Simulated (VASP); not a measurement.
# Gap, carriers and strain in CdCl2, part 2 of 11

Aim: the gap of CdCl2, the masses at its band edges and their response to strain. The start is a cell from a database of measured crystal structures.

VASP 6.6.1, plane waves and PAW; the level of theory is named at each step.

So far: Set-up; Relaxation of the atoms.

The database entry behind the starting cell has ideal inner coordinates that were not refined, so it need not match the best structure at ambient conditions.

## (3) Bands on a dense mesh

Level of this step: PBEsol; plane waves and PAW (Cd, Cl) (VASP).

A dense even mesh and a path are solved together, since either alone can miss a band edge.

The input, INCAR:

```
SYSTEM = CdCl2
PREC = Accurate
ENCUT = 400
EDIFF = 1E-06
NELM = 100
ISMEAR = 0
SIGMA = 0.02
LREAL = .FALSE.
ALGO = Normal
GGA = PS
NBANDS = 26
LORBIT = 11
LWAVE = .FALSE.
LCHARG = .FALSE.
KPAR = 4
ISIF = 2
```

The input, POSCAR:

```
CdCl2
1.0
    1.9250000420      1.1113992930      5.8200000000
   -1.9250000420      1.1113992930      5.8200000000
    0.0000000000     -2.2227985850      5.8200000000
Cd Cl
1 2
Direct
    0.0000000000      0.0000000000      0.0000000000
    0.2525217022      0.2525217022      0.2525217022
    0.7474782978      0.7474782978      0.7474782978
```

The input, KPOINTS:

```
Automatic mesh
0
Gamma
12 12 12
0 0 0
```

The input, KPOINTS_OPT:

```
Line mode
24
Line-mode
Reciprocal
  0.00000000   0.00000000   0.00000000 GAMMA
  0.50000000   0.00000000   0.00000000 L

  0.50000000   0.00000000   0.00000000 L
  0.50000000   0.19097768  -0.19097768 B1

  0.80902232   0.50000000   0.19097768 B
  0.50000000   0.50000000   0.50000000 Z

  0.50000000   0.50000000   0.50000000 Z
  0.00000000   0.00000000   0.00000000 GAMMA

  0.00000000   0.00000000   0.00000000 GAMMA
  0.34548884   0.00000000  -0.34548884 X

  0.65451116   0.34548884   0.00000000 Q
  0.50000000   0.50000000   0.00000000 F

  0.50000000   0.50000000   0.00000000 F
  0.65451116   0.65451116   0.19097768 P1

  0.65451116   0.65451116   0.19097768 P1
  0.50000000   0.50000000   0.50000000 Z

  0.50000000   0.00000000   0.00000000 L
  0.80902232   0.34548884   0.34548884 P
```

Potentials, in the order of the species: Cd and Cl (PBE family, release 64).

Run with:

```console
mpirun -np 4 vasp_std
```

What it wrote:

```text
[banner, memory and clock lines left out]
running    4 mpi-ranks, on    1 nodes
 distrk:  each k-point on    1 cores,    4 groups
 distr:  one band on    1 cores,    1 groups

 POSCAR found type information on POSCAR CdCl
 POSCAR found :  2 types and       3 ions
 [... a notice as in an earlier step ...]

 LDA part: xc-table for (Slater+PW92), standard interpolation
 POSCAR, INCAR and KPOINTS ok, starting setup
 FFT: planning ... GRIDC
 FFT: planning ... GRID_SOFT
 FFT: planning ... GRID
 WAVECAR not read
 entering main loop
       N       E                     dE             d eps       ncg     rms          rms(c)
DAV:   1     0.154113242478E+03    0.15411E+03   -0.10852E+04 10164   0.734E+02
DAV:   2    -0.292996742912E+00   -0.15441E+03   -0.14702E+03 11956   0.212E+02
DAV:   3    -0.890064086889E+01   -0.86076E+01   -0.85703E+01 12114   0.519E+01
DAV:   4    -0.897395264198E+01   -0.73312E-01   -0.73291E-01 12214   0.487E+00
DAV:   5    -0.897499684335E+01   -0.10442E-02   -0.10442E-02 12204   0.579E-01    0.831E+00
DAV:   6    -0.845858567949E+01    0.51641E+00   -0.68289E-01 11546   0.102E+01    0.675E+00
DAV:   7    -0.841937817089E+01    0.39208E-01   -0.23146E-01 11792   0.293E+00    0.320E+00
DAV:   8    -0.841634942370E+01    0.30287E-02   -0.48196E-02 11844   0.202E+00    0.552E-01
DAV:   9    -0.841568350623E+01    0.66592E-03   -0.53770E-03 12000   0.840E-01    0.226E-01
DAV:  10    -0.841570107177E+01   -0.17566E-04   -0.51043E-04 11516   0.168E-01    0.419E-02
DAV:  11    -0.841571273951E+01   -0.11668E-04   -0.11982E-04 11250   0.970E-02    0.295E-02
DAV:  12    -0.841571804114E+01   -0.53016E-05   -0.16985E-05 10780   0.263E-02    0.939E-03
DAV:  13    -0.841571856113E+01   -0.51998E-06   -0.17727E-06 11210   0.113E-02
   1 F= -.84157186E+01 E0= -.84157186E+01  d E =-.126902E-24
 Start KPOINTS_OPT (optional k-point list driver)
k-point batch [1-189\216]
       N       E                     dE             ncg
DAV:   1     0.399739466040E+04   -0.97073E+05    10220
DAV:   2    -0.251102922487E+05   -0.29108E+05    11842
DAV:   3    -0.267218819228E+05   -0.16116E+04    12092
DAV:   4    -0.267358069870E+05   -0.13925E+02    12088
DAV:   5    -0.267360093383E+05   -0.20235E+00    12352
DAV:   6    -0.267360132309E+05   -0.38927E-02    12152
DAV:   7    -0.267360133155E+05   -0.84582E-04    12248
DAV:   8    -0.267360133172E+05   -0.16714E-05     9346
DAV:   9    -0.267360133174E+05   -0.24472E-06     8140
k-point batch [190-216\216]
       N       E                     dE             ncg
DAV:   1     0.908078609417E+05   -0.18143E+05     1420
DAV:   2     0.865697610824E+05   -0.42381E+04     1730
DAV:   3     0.863359305598E+05   -0.23383E+03     1734
DAV:   4     0.863339602856E+05   -0.19703E+01     1750
DAV:   5     0.863339316599E+05   -0.28626E-01     1756
DAV:   6     0.863339311232E+05   -0.53665E-03     1794
DAV:   7     0.863339311119E+05   -0.11289E-04     1690
DAV:   8     0.863339311117E+05   -0.21496E-06     1384
```

Wall time 1.9 min (4 MPI ranks of AMD EPYC 9R45, shared host); peak memory 2 GiB.

From OUTCAR (step 3):

```text
The static configuration has the point symmetry D_3d.

 Found    189 irreducible k-points:

   k-points           NKPTS =    189   k-points in BZ     NKDIM =    189   number of bands    NBANDS=     26

   NELECT =      26.0000    total number of electrons

 E-fermi :  -0.2138

 k-point     1 :       0.0000    0.0000    0.0000
  band No.  band energies     occupation
    ...
      9      -1.0463      2.00000
     10      -1.0463      2.00000
     11      -0.5665      2.00000
     12      -0.5665      2.00000
     13      -0.5598      2.00000
     14       3.0392      0.00000
     15       5.6164      0.00000
     16       8.5527      0.00000
     17       8.5527      0.00000
     18      10.5478      0.00000
    ...

 k-point     2 :       0.0833    0.0000    0.0000
  band No.  band energies     occupation
    ...
      9      -1.2772      2.00000
     10      -1.1005      2.00000
     11      -0.7671      2.00000
     12      -0.5804      2.00000
     13      -0.5209      2.00000
     14       3.3013      0.00000
     15       5.8617      0.00000
     16       8.1657      0.00000
     17       8.6739      0.00000
     18      10.7647      0.00000
    ...

  Total       -0.1723540     -0.1723540      0.1206624      0.0000000      0.0000000     -0.0000000
  in kB       -3.6962124     -3.6962124      2.5876621      0.0000000      0.0000000     -0.0000000
  external PRESSURE =      -1.6015876 kB  Pullay stress =       0.0000000 kB

 POSITION                                       TOTAL-FORCE (eV/Angst)
 -----------------------------------------------------------------------------------
      0.00000      0.00000      0.00000         0.000000     -0.000000      0.000000
      0.00000      0.00000      4.40903         0.000000      0.000000      0.000524
      0.00000      0.00000     13.05097         0.000000     -0.000000     -0.000524
 -----------------------------------------------------------------------------------
    total drift:                               -0.000000     -0.000000      0.000000

  FREE ENERGIE OF THE ION-ELECTRON SYSTEM (eV)
  ---------------------------------------------------
  free  energy   TOTEN  =        -8.4157185611 eV

  energy  without entropy=       -8.4157185611  energy(sigma->0) =       -8.41571856

[... 6 parts as in an earlier step ...]

[... 7 further parts left out ...]
```

This step gave:

```yaml
scf_cycles: 13
bands: 26
irreducible_k_points: 189
fermi_energy: -0.2138 eV
pressure: -0.1602 GPa
least_gap_on_mesh_and_path: 3.389 eV
least_direct_gap_on_mesh_and_path: 3.598 eV
least_direct_gap_at_k: 0.02174, 0, 0
```

Electronic bands along the path, in eV, zero at the valence-band top; v1 is the highest filled band, c1 the lowest empty one:

```
          point     v4     v3     v2     v1    c1    c2    c3    c4
              Γ  -0.70  -0.22  -0.22  -0.21  3.39  5.97  8.90  8.90
0.52 of the way  -1.35  -1.15  -0.30  -0.29  4.82  7.12  8.25  9.73
              L  -1.58  -1.56  -0.64  -0.33  4.95  7.28  9.34  9.78
0.52 of the way  -2.00  -1.84  -0.48  -0.45  5.27  8.20  9.12  9.14
             B1  -2.13  -1.72  -0.45  -0.33  5.24  8.07  8.47  9.46
      jump to B  -2.13  -1.72  -0.45  -0.33  5.24  8.07  8.47  9.46
0.48 of the way  -1.38  -0.84  -0.70  -0.24  4.99  7.72  8.28  9.06
              Z  -0.81  -0.81  -0.11  -0.11  4.50  6.03  9.20  9.20
0.52 of the way  -0.76  -0.70  -0.16  -0.16  3.90  6.02  9.03  9.03
              Γ  -0.70  -0.22  -0.22  -0.21  3.39  5.97  8.90  8.90
0.52 of the way  -1.91  -1.08  -0.70  -0.02  5.07  7.51  8.11  9.59
              X  -2.29  -1.75  -0.45  -0.35  5.26  8.22  8.41  9.75
      jump to Q  -2.29  -1.75  -0.45  -0.35  5.26  8.22  8.41  9.75
0.48 of the way  -1.99  -1.25  -0.36  -0.13  4.82  7.19  8.62  9.39
              F  -1.74  -1.19  -0.09   0.00  4.42  6.51  8.85  9.46
0.48 of the way  -1.73  -1.20  -0.10  -0.05  4.45  6.58  8.88  9.49
             P1  -1.69  -1.23  -0.21  -0.14  4.55  6.79  8.99  9.60
0.48 of the way  -1.24  -0.88  -0.70  -0.12  4.89  7.19  8.66  9.66
              Z  -0.81  -0.81  -0.11  -0.11  4.50  6.03  9.20  9.20
      jump to L  -1.58  -1.56  -0.64  -0.33  4.95  7.28  9.34  9.78
0.52 of the way  -1.61  -1.45  -0.49  -0.26  4.80  7.14  9.23  9.57
              P  -1.69  -1.23  -0.21  -0.14  4.55  6.79  8.99  9.60
```

Of the projections kept (Cd, Cl), the largest for each band there; the rest of the weight can lie on other orbitals:

```
point       v4       v3       v2       v1       c1       c2       c3       c4
    Γ  Cl 0.97  Cl 0.86  Cl 0.86  Cl 0.99  Cd 0.51  Cd 0.72  Cd 0.94  Cd 0.94
    L  Cl 0.95  Cl 0.93  Cl 0.87  Cl 0.87  Cd 0.61  Cd 0.57  Cd 0.50  Cl 0.53
   B1  Cl 0.85  Cl 0.90  Cl 0.90  Cl 0.89  Cd 0.57  Cd 0.59  Cl 0.60  Cd 0.51
    B  Cl 0.85  Cl 0.90  Cl 0.90  Cl 0.89  Cd 0.57  Cd 0.59  Cl 0.60  Cd 0.51
    Z  Cl 0.97  Cl 0.97  Cl 0.86  Cl 0.86  Cl 0.55  Cd 0.58  Cd 0.92  Cd 0.92
    Γ  Cl 0.97  Cl 0.86  Cl 0.86  Cl 0.99  Cd 0.51  Cd 0.72  Cd 0.94  Cd 0.94
```

At this level the gap is 3.39 eV.

The path shows an indirect gap of 3.39 eV (valence top at F, conduction bottom at Γ). The least direct gap is 3.60 eV.

## (4) Effective masses

Masses follow from the curvature at each edge; two step lengths test the parabola and the numerical noise.

The input, INCAR:

```
SYSTEM = CdCl2
PREC = Accurate
ENCUT = 400
EDIFF = 1E-08
NELM = 100
ISMEAR = 0
SIGMA = 0.02
LREAL = .FALSE.
ALGO = Normal
GGA = PS
NBANDS = 19
LORBIT = 11
LWAVE = .FALSE.
LCHARG = .FALSE.
KPAR = 4
```

POSCAR is that of step 3.

The input, KPOINTS:

```
Automatic mesh
0
Gamma
8 8 8
0 0 0
```

The input, KPOINTS_OPT:

```
points round the band edges
26
Reciprocal
  0.5000000000   0.5000000000   0.0000000000 1
  0.0000000000   0.0000000000   0.0000000000 1
  0.4975490138   0.5024509862  -0.0000000000 1
  0.5024509862   0.4975490138   0.0000000000 1
  0.4985849225   0.4985849225   0.0028301551 1
  0.5014150775   0.5014150775  -0.0028301551 1
  0.4925897458   0.4925897458  -0.0074102542 1
  0.5074102542   0.5074102542   0.0074102542 1
  0.4908088018   0.5091911982  -0.0000000000 1
  0.5091911982   0.4908088018   0.0000000000 1
  0.4946934593   0.4946934593   0.0106130815 1
  0.5053065407   0.5053065407  -0.0106130815 1
  0.4722115469   0.4722115469  -0.0277884531 1
  0.5277884531   0.5277884531   0.0277884531 1
 -0.0024509862   0.0024509862  -0.0000000000 1
  0.0024509862  -0.0024509862   0.0000000000 1
 -0.0014150775  -0.0014150775   0.0028301551 1
  0.0014150775   0.0014150775  -0.0028301551 1
 -0.0074102542  -0.0074102542  -0.0074102542 1
  0.0074102542   0.0074102542   0.0074102542 1
 -0.0091911982   0.0091911982  -0.0000000000 1
  0.0091911982  -0.0091911982   0.0000000000 1
 -0.0053065407  -0.0053065407   0.0106130815 1
  0.0053065407   0.0053065407  -0.0106130815 1
 -0.0277884531  -0.0277884531  -0.0277884531 1
  0.0277884531   0.0277884531   0.0277884531 1
```

Run with:

```console
mpirun -np 4 vasp_std
```

What it wrote:

```text
[... set-up lines as in an earlier step ...]
 entering main loop
       N       E                     dE             d eps       ncg     rms          rms(c)
DAV:   1     0.158423596533E+03    0.15842E+03   -0.11217E+04  2510   0.100E+03
DAV:   2     0.452006692574E+00   -0.15797E+03   -0.15315E+03  3024   0.266E+02
DAV:   3    -0.887514466888E+01   -0.93272E+01   -0.92978E+01  2863   0.675E+01
DAV:   4    -0.897357958990E+01   -0.98435E-01   -0.98403E-01  3159   0.728E+00
DAV:   5    -0.897495088289E+01   -0.13713E-02   -0.13712E-02  3080   0.815E-01    0.831E+00
DAV:   6    -0.845557926219E+01    0.51937E+00   -0.91501E-01  2737   0.139E+01    0.675E+00
DAV:   7    -0.841953845720E+01    0.36041E-01   -0.31843E-01  2832   0.432E+00    0.318E+00
DAV:   8    -0.841692169381E+01    0.26168E-02   -0.67718E-02  2811   0.313E+00    0.576E-01
DAV:   9    -0.841560863773E+01    0.13131E-02   -0.91903E-03  2795   0.137E+00    0.215E-01
DAV:  10    -0.841566402044E+01   -0.55383E-04   -0.79919E-04  2963   0.221E-01    0.410E-02
DAV:  11    -0.841566210263E+01    0.19178E-05   -0.10314E-04  2778   0.116E-01    0.220E-02
DAV:  12    -0.841567384001E+01   -0.11737E-04   -0.21518E-05  2639   0.399E-02    0.584E-03
DAV:  13    -0.841567411945E+01   -0.27944E-06   -0.24466E-06  3115   0.194E-02    0.461E-03
DAV:  14    -0.841567452832E+01   -0.40887E-06   -0.56288E-07  2574   0.556E-03    0.225E-03
DAV:  15    -0.841567450796E+01    0.20355E-07   -0.35764E-08  2493   0.207E-03    0.716E-04
DAV:  16    -0.841567449504E+01    0.12924E-07   -0.12884E-08  2055   0.717E-04    0.333E-04
DAV:  17    -0.841567449767E+01   -0.26257E-08   -0.19060E-09  2044   0.313E-04
   1 F= -.84156745E+01 E0= -.84156745E+01  d E =-.230527E-21
 Start KPOINTS_OPT (optional k-point list driver)
k-point batch [1-26\26]
       N       E                     dE             ncg
DAV:   1     0.263879616360E+04   -0.94969E+04     1004
DAV:   2    -0.151290526996E+04   -0.41517E+04     1220
DAV:   3    -0.175968146392E+04   -0.24678E+03     1126
DAV:   4    -0.176221311827E+04   -0.25317E+01     1150
DAV:   5    -0.176225314539E+04   -0.40027E-01     1210
DAV:   6    -0.176225393515E+04   -0.78976E-03     1199
DAV:   7    -0.176225395395E+04   -0.18801E-04     1250
DAV:   8    -0.176225395444E+04   -0.48146E-06     1226
DAV:   9    -0.176225395445E+04   -0.12095E-07      887
DAV:  10    -0.176225395445E+04   -0.26193E-09      664
```

It took 30 s on 4 MPI ranks; peak memory 1.1 GiB.

OUTCAR, selected parts (step 4):

```text
The static configuration has the point symmetry D_3d.

 Found     65 irreducible k-points:

   NELECT =      26.0000    total number of electrons

 E-fermi :  -0.2233

 k-point     1 :       0.0000    0.0000    0.0000
  band No.  band energies     occupation
    ...
      9      -1.0463      2.00000
     10      -1.0463      2.00000
     11      -0.5665      2.00000
     12      -0.5665      2.00000
     13      -0.5597      2.00000
     14       3.0391      0.00000
     15       5.6165      0.00000
     16       8.5527      0.00000
     17       8.5527      0.00000
     18      10.5471      0.00000
    ...

 k-point     2 :       0.1250   -0.0000    0.0000
  band No.  band energies     occupation
    ...
      9      -1.5091      2.00000
     10      -1.1666      2.00000
     11      -0.9504      2.00000
     12      -0.5943      2.00000
     13      -0.5304      2.00000
     14       3.5780      0.00000
     15       6.1327      0.00000
     16       7.8626      0.00000
     17       8.8128      0.00000
     18      10.6736      0.00000
    ...

  Total       -0.1802861     -0.1802861      0.1137503      0.0000000      0.0000000      0.0000000
  in kB       -3.8663193     -3.8663193      2.4394277      0.0000000      0.0000000      0.0000000
  external PRESSURE =      -1.7644036 kB  Pullay stress =       0.0000000 kB

 POSITION                                       TOTAL-FORCE (eV/Angst)
 -----------------------------------------------------------------------------------
      0.00000      0.00000      0.00000         0.000000      0.000000      0.000000
      0.00000      0.00000      4.40903        -0.000000      0.000000      0.000520
      0.00000      0.00000     13.05097        -0.000000     -0.000000     -0.000520
 -----------------------------------------------------------------------------------
    total drift:                               -0.000000     -0.000000      0.000000

  FREE ENERGIE OF THE ION-ELECTRON SYSTEM (eV)
  ---------------------------------------------------
  free  energy   TOTEN  =        -8.4156744977 eV

  energy  without entropy=       -8.4156744977  energy(sigma->0) =       -8.41567450

[... 9 parts as in an earlier step ...]

[... 5 further parts left out ...]
```

Numbers from this step:

```yaml
scf_cycles: 17
bands: 19
irreducible_k_points: 65
fermi_energy: -0.2233 eV
pressure: -0.1764 GPa
least_direct_gap_at_k: -0.009191, 0.009191, 0
```

Central differences; holes have negative curvature. Effective masses along the Cartesian axes:

```
edge  band from the gap  direction  step (Å⁻¹)  mass (electron masses)
 VBM                 -1          x       0.008                  -2.006
 VBM                 -1          y       0.008                   -2.09
 VBM                 -1          z       0.008                 -0.7761
 VBM                 -1          x        0.03                  -2.106
 VBM                 -1          y        0.03                  -2.088
 VBM                 -1          z        0.03                 -0.7766
 CBM                  1          x       0.008                  0.3412
 CBM                  1          y       0.008                  0.3407
 CBM                  1          z       0.008                  0.3945
 CBM                  1          x        0.03                  0.3426
 CBM                  1          y        0.03                  0.3426
 CBM                  1          z        0.03                  0.3952
```

The run ends at a pressure of -0.18 GPa, with forces up to 5.2e-4 eV/Å.

(Continued in part 3 of 11.)

[Lines on the potential files, build, host, timing and source positions are cut from VASP's logs without a mark.]

[Logs are printed without paths, hosts, clocks, repeated set-up lines and the standing remarks that a program may print on its own settings, such as how far it seeks lower states.]

[Hosts, paths, dates, database ids (printed as entryN), source tags and the programs' standing remarks are cut or masked in the printed files.]

[In band tables of VASP the shares of atoms and orbitals are scaled to a sum of 1 inside the atoms' spheres.]
